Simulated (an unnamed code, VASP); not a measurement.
**TaCl2O in two plane-wave programs**

One calculation is typed for both programs; each brings its own data sets. How far apart do they land? Of the first pair: The structure shown is the start of the unnamed-code relaxation below; VASP solves that cell, so the two are compared at the walk's first step.

Method: plane waves, with VASP 6.6.1 beside it; LDA, in the unnamed code.

### 1. Starting point

The cell holds 4 atoms: 1 Ta, 2 Cl and 1 O. Cell: a = 3.645 Å, b = 3.774 Å, c = 30.700 Å, α = 90.0°, β = 90.0°, γ = 90.0°. Vacuum lies along c. The height across the vacuum is the one that the program set for its solve, not the one typed.

### 2. The unnamed code: relaxation, LDA

The unnamed code runs on its default PAW (the set named soft_2) files.

The two programs are compared at the cell with which this relaxation starts, whose forces are those of its first step.

input.yaml

```yaml
crystal:
  lattice:
    - [3.64513076, 0.0, 0.0]
    - [0.0, 3.7738977, 0.0]
    - [0.0, 0.0, 19.32939532]
  atoms:
    - { symbol: Ta, position: [0.5, 0.0, 0.5] }
    - { symbol: Cl, position: [0.0, 0.0, 0.58923766] }
    - { symbol: Cl, position: [0.0, 0.0, 0.41076234] }
    - { symbol: O, position: [0.5, 0.5, 0.5] }
  periodic: [true, true, false]
kpoints:
  mp_grid: { grid: [6, 6, 1] }
scf:
  occupations: { method: fermi_dirac, width: 0.05 }
hamiltonian:
  xc: lda
output:
  forces: true
  stress: true
relax:
  f_tol: 0.02
  max_steps: 50
  cell: {}
```

Run with:

```console
dft run input.yaml --threads 1 --pin off --max-ram 4096MiB --backend cpu --events-out ev --progress --plain --runs-dir out
```

Numbers of over 12 decimals in the logs are rounded to 6 here.

Log:

```text
Warning: crystal.periodic: the lattice vector that does not repeat stood 0.000° off the slab's normal, 19.329 Å along it as the deck builds it. The run solves the slab on a vector along the normal, 30.700 Å long, with every atom where it was (on the deck's vector they left 15.88 Å outside them, and the widest stretch free of ions among them is 1.72 Å). A fractional position that the run reports is one of the run's ce [...]
crystal.periodic: the lattice vector that does not repeat stood 0.000° off the slab's normal, 19.329 Å along it as the deck builds it. The run solves the slab on a vector along the normal, 30.700 Å long, with every atom where it was (on the deck's vector they left 15.88 Å outside them, and the widest stretch free of ions among them is 1.72 Å). A fractional position that the run reports is one of the run's cell, which [...]
Engine: dft, aarch64-unknown-linux-gnu
Pseudopotentials: kind: paw
Pseudopotential: Ta, paw, valence charge 13, recommended cutoff 420 eV (normal), Ta.paw
Pseudopotential: Cl, paw, valence charge 7, recommended cutoff 420 eV (normal), Cl.paw
Pseudopotential: O, paw, valence charge 6, recommended cutoff 420 eV (normal), O.paw
Functional definition: SPW92
  exchange = slater_x
  correlation = pw_c
Crystal: 4 atoms, lattice volume = 422.315 Å³
Basis set: ecut = 420 eV, 8219 PW (Γ)
Bands: 21, of which v1, the nominal top of the filled ones, is band 17 counted from 1 (16 counted from 0)
Symmetry: 8 space group operations
Space group: Pmmm (ITA 47), of the structure as read, at distance tolerance 7.5e-5 Å
k-points: 16 of 36
Non-local potential: Ta, projectors of the file, l = 0: 3, l = 1: 2, l = 2: 2, l = 3: 1
Non-local potential: Cl, projectors of the file, l = 0: 2, l = 1: 2, l = 2: 2
Non-local potential: O, projectors of the file, l = 0: 2, l = 1: 2, l = 2: 1
PAW form: soft (Blöchl's): semilocal exchange-correlation on the pseudo side does not see the compensation charge
PAW frozen core: Ta, regenerated for the run's functional, and the local potential with it (the file was generated under x = pbe(κ = 0.804, μ = 0.219515), c = pbe(β = 0.066725))
PAW frozen core: Cl, regenerated for the run's functional, and the local potential with it (the file was generated under x = pbe(κ = 0.804, μ = 0.219515), c = pbe(β = 0.066725))
PAW frozen core: O, regenerated for the run's functional, and the local potential with it (the file was generated under x = pbe(κ = 0.804, μ = 0.219515), c = pbe(β = 0.066725))
PAW one-centre angular grid: Ta, 590 points (default); XC on 64 Gauss nodes
PAW one-centre angular grid: Cl, 110 points (default); XC on 64 Gauss nodes
PAW one-centre angular grid: O, 110 points (default); XC on 64 Gauss nodes
Initial density: superposition of atomic densities (neutral atoms: chi_scale 0, normalization atom), corrected by the library's trained network
[...]
SCF iter   5: F=-12330.770757 eV  HF=-12330.770757 eV  |F-HF|=5.78e-9  |Δ(HF+E_count)|=   2.51e-8  Δρ=9.78e-7  dr2=8.21e-9  ethr=2.76e-11  ⟨swp⟩=7.1  Hψ=1691  notcnv=0
SCF 6 converged in 5 iterations: F = -12330.770757 eV  dr2 = 8.21e-9
relax step   6: F+E_penalty+E_count = -12330.77075736 eV  Δ(F+E_penalty+E_count) = +6.852e-5 eV  max|allowed force component| = 4.381e-4 eV/Å  Δτ_max = 0.0013 Å  P = +0.004 N/m  Ω = 368.054 Å³  energy of the carried Pulay correction = +1.405e-2 eV  fix = [c, alpha, beta]  reactions: c +0.000 N/m  (5 SCF iters, dr2 threshold 9.11e-9 eV, accepted)
[...]
relax step   7: F+E_penalty+E_count = -12330.76574899 eV  Δ(F+E_penalty+E_count) = +5.008e-3 eV  max|allowed force component| = 4.365e-4 eV/Å  Δτ_max = 0.0000 Å  P = -0.080 N/m  Ω = 368.054 Å³  fix = [c, alpha, beta]  reactions: c +0.000 N/m  stress off target by 1.11e-1 N/m on what of the cell is left free  SCF on the basis re-selected at this cell (its energy is not comparable with the rows above)  (8 SCF iters)
[...]
relax step   8: F+E_penalty+E_count = -12330.76595219 eV  Δ(F+E_penalty+E_count) = -2.032e-4 eV  max|allowed force component| = 1.907e-4 eV/Å  Δτ_max = 0.0013 Å  P = -0.000 N/m  Ω = 367.553 Å³  energy of the carried Pulay correction = +1.477e-4 eV  fix = [c, alpha, beta]  reactions: c +0.000 N/m  (5 SCF iters, dr2 threshold 1.70e-8 eV, accepted)
[...]
relax step   9: F+E_penalty+E_count = -12330.76580806 eV  Δ(F+E_penalty+E_count) = +1.441e-4 eV  max|allowed force component| = 1.573e-4 eV/Å  Δτ_max = 0.0000 Å  P = -0.002 N/m  Ω = 367.553 Å³  fix = [c, alpha, beta]  reactions: c +0.000 N/m  stress off target by 7.35e-3 N/m on what of the cell is left free  SCF on the basis re-selected at this cell (its energy is not comparable with the rows above)  (6 SCF iters)
basis re-selected at this cell: Δ(F+E_penalty+E_count) = +1.441e-4 eV, ΔP = -0.002 N/m vs the last step (what re-selecting the basis moved, of the pressure what is left beyond the Pulay correction that the steps carried, after the strain that the cell walked since its last selection, with what the two solves' SCF thresholds leave and, on support functions, any second-order correction that the steps lacked; it is no m [...]
SCF converged after 6 iterations
Free energy (F): -12330.765808 eV
Harris-Foulkes:  -12330.765808 eV  (|F-HF|=3.64e-11)
Internal energy: -12330.764657 eV  (E = F + TS)
E sigma→0 (E₀):  -12330.765232 eV
Entropy (-TS):   -0.001151 eV (-0.288 meV/atom)
Fermi energy:    -5.190844 eV
--- Per-component energies (eV) ---
  E_band       = -713.266884
  E_kinetic    = 862.380742
  E_local      = -52584.727435  (includes V_loc(G=0)·N_el)
  E_nonlocal   = 130.814618
  E_hartree    = 25784.203760
  E_xc         = -499.884676
  E_vxc        = -538.505394  (∫ρ·V_xc dr)
  E_paw        = -9546.828691  (= ΣΔE_a)
  E_vpaw       = -151.639865  (= ΣTr[D̂ρ^β])
  E_aug_tail   = 0.002842  (compensation charges beyond the density's cutoff)
  E_ewald      = 23522.537374
  E_core_change = 0.736808  (= ΣΔE_core)
  E_smearing   = -0.001151  (= −TS)
  E_closure    = -0.000000  (closes the sum)
  Σ components = -12330.765808   (vs F -12330.765808, Δ=0.00e0)
--- Forces (eV/Å), atoms counted from 1 ---
  atom   1  Ta    -0.00000000     0.00000000     0.00000000
  atom   2  Cl    -0.00000000     0.00000000     0.00015732
  atom   3  Cl     0.00000000    -0.00000000    -0.00015732
  atom   4  O     -0.00000000     0.00000000     0.00000000
  max |Σ_I F_I| component: 2.71e-20 eV/Å
--- 2D stress c σ (N/m, compression-positive) ---
       -0.007346      -0.000000      -0.000000
       -0.000000       0.002634       0.000000
        0.000000       0.000000       0.000000
  P = ½ c Tr σ = -0.0024 N/m
--- Relaxed structure (7 steps of the walk, 7 accepted, 2 SCFs on fresh bases) ---
  F+E_penalty+E_count = -12330.76580806 eV   max|allowed force component| = 1.573e-4 eV/Å   (the final SCF, on the basis selected at the relaxed cell)
  cell:  # Å, volume = 367.5533 Å³
    - [3.137390, 0.0, 0.0]
    - [0.0, 3.816090, 0.0]
    - [0.0, 0.0, 30.699640]
  atoms:
    - { symbol: Ta, position: [0.5, 0.0, 0.314815] }
    - { symbol: Cl, position: [0.0, 0.0, 0.375749] }
    - { symbol: Cl, position: [0.0, 0.0, 0.253881] }
    - { symbol: O, position: [0.5, 0.500000, 0.314815] }
```

Wall time 65 s (1 thread of Arm Neoverse V1, shared host); peak memory 0.52 GiB.

The column dr2 measures how far the density is from self-consistency, as an energy; F and HF (Harris–Foulkes) agree once it is small.

### 3. VASP: single point, LDA, start cell, pair 1

The same cell, functional (in two slightly different forms), mesh and smearing now go to VASP, with its own data sets.

Lines of VASP's logs that name or quote its potential files are left out.

INCAR

```
SYSTEM = TaCl2O
PREC = Accurate
ENCUT = 520
EDIFF = 1E-06
NELM = 120
ISMEAR = -1
SIGMA = 0.05
LREAL = .FALSE.
ALGO = Normal
GGA = CA
NBANDS = 21
LASPH = .TRUE.
LORBIT = 11
LWAVE = .FALSE.
LCHARG = .FALSE.
ISIF = 2
LDIPOL = .TRUE.
IDIPOL = 3
DIPOL = 0.5 0.5 0.315
LVHAR = .TRUE.
GGA_COMPAT = .FALSE.
NELMDL = -8
```

POSCAR

```
TaCl2O
1.0
    3.6451310000      0.0000000000      0.0000000000
    0.0000000000      3.7738980000      0.0000000000
    0.0000000000      0.0000000000     30.6996400000
Ta Cl O
1 2 1
Direct
    0.4999998628      0.0000000000      0.3148147014
    0.0000000000      0.0000000000      0.3710013538
    0.0000000000      0.0000000000      0.2586280491
    0.4999998628      0.5000000000      0.3148147014
```

KPOINTS

```
Automatic mesh
0
Gamma
6 6 1
0 0 0
```

The projector-augmented-wave data sets are Ta_pv, Cl and O (LDA family, release 64).

Run with:

```console
mpirun -np 1 vasp_std
```

Log:

```text
[banner, memory and clock lines left out]
running    1 mpi-ranks, on    1 nodes
 distrk:  each k-point on    1 cores,    1 groups
 distr:  one band on    1 cores,    1 groups

 POSCAR found type information on POSCAR TaClO
 POSCAR found :  3 types and       4 ions
 LDA part: xc-table for (Slater(with rela. corr.)+CA(PZ))
 , standard interpolation
 POSCAR, INCAR and KPOINTS ok, starting setup
 FFT: planning ... GRIDC
 FFT: planning ... GRID_SOFT
 FFT: planning ... GRID
 WAVECAR not read
 entering main loop
       N       E                     dE             d eps       ncg     rms          rms(c)
DAV:   1     0.254160713717E+03    0.25416E+03   -0.12218E+04   816   0.104E+03
DAV:   2     0.110574305663E+02   -0.24310E+03   -0.23583E+03  1008   0.222E+02
DAV:   3    -0.322712412687E+02   -0.43329E+02   -0.42926E+02   838   0.101E+02
DAV:   4    -0.336874761539E+02   -0.14162E+01   -0.13826E+01   907   0.203E+01
DAV:   5    -0.337112246305E+02   -0.23748E-01   -0.23594E-01   876   0.262E+00
DAV:   6    -0.337119352485E+02   -0.71062E-03   -0.70960E-03   937   0.414E-01
DAV:   7    -0.337119510004E+02   -0.15752E-04   -0.15750E-04   892   0.638E-02
DAV:   8    -0.337119517907E+02   -0.79024E-06   -0.79016E-06   947   0.130E-02    0.256E+01
DAV:   9    -0.301080098419E+02    0.36039E+01   -0.17203E+01   786   0.283E+01    0.109E+01
DAV:  10    -0.299396387709E+02    0.16837E+00   -0.14123E+00   747   0.868E+00    0.601E+00
DAV:  11    -0.298735992021E+02    0.66040E-01   -0.23293E-01   825   0.393E+00    0.509E-01
DAV:  12    -0.298712862774E+02    0.23129E-02   -0.26439E-02   762   0.123E+00    0.332E-01
DAV:  13    -0.298710999579E+02    0.18632E-03   -0.12511E-03   866   0.256E-01    0.192E-01
DAV:  14    -0.298711204698E+02   -0.20512E-04   -0.86435E-04   757   0.187E-01    0.427E-02
[...]
DAV:  20    -0.298718276647E+02   -0.34555E-04   -0.32475E-06   755   0.578E-03    0.112E-02
DAV:  21    -0.298718574585E+02   -0.29794E-04   -0.10678E-06   573   0.417E-03    0.140E-03
DAV:  22    -0.298718850045E+02   -0.27546E-04   -0.84978E-07   560   0.362E-03    0.663E-03
DAV:  23    -0.298718911136E+02   -0.61091E-05   -0.17268E-07   549   0.169E-03    0.252E-03
DAV:  24    -0.298718940616E+02   -0.29480E-05   -0.16563E-07   514   0.159E-03    0.163E-03
DAV:  25    -0.298718965998E+02   -0.25383E-05   -0.67497E-08   506   0.976E-04    0.468E-04
DAV:  26    -0.298718976993E+02   -0.10995E-05   -0.31965E-08   521   0.521E-04    0.399E-04
DAV:  27    -0.298718985807E+02   -0.88144E-06   -0.26035E-08   481   0.427E-04
   1 F= -.29871899E+02 E0= -.29864250E+02  d E =-.152970E-01
```

(Part 1 of 2 ends here.)

[Lines on the potential files, build, host, timing and source positions are cut from VASP's logs without a mark.]

[Logs are printed without paths, hosts, clocks, repeated set-up lines and the standing remarks that a program may print on its own settings, such as how far it seeks lower states.]

[Hosts, paths, dates, database ids (printed as entryN), source tags and the programs' standing remarks are cut or masked in the printed files.]

[VASP runs that did not converge can be left out without a line of their own.]
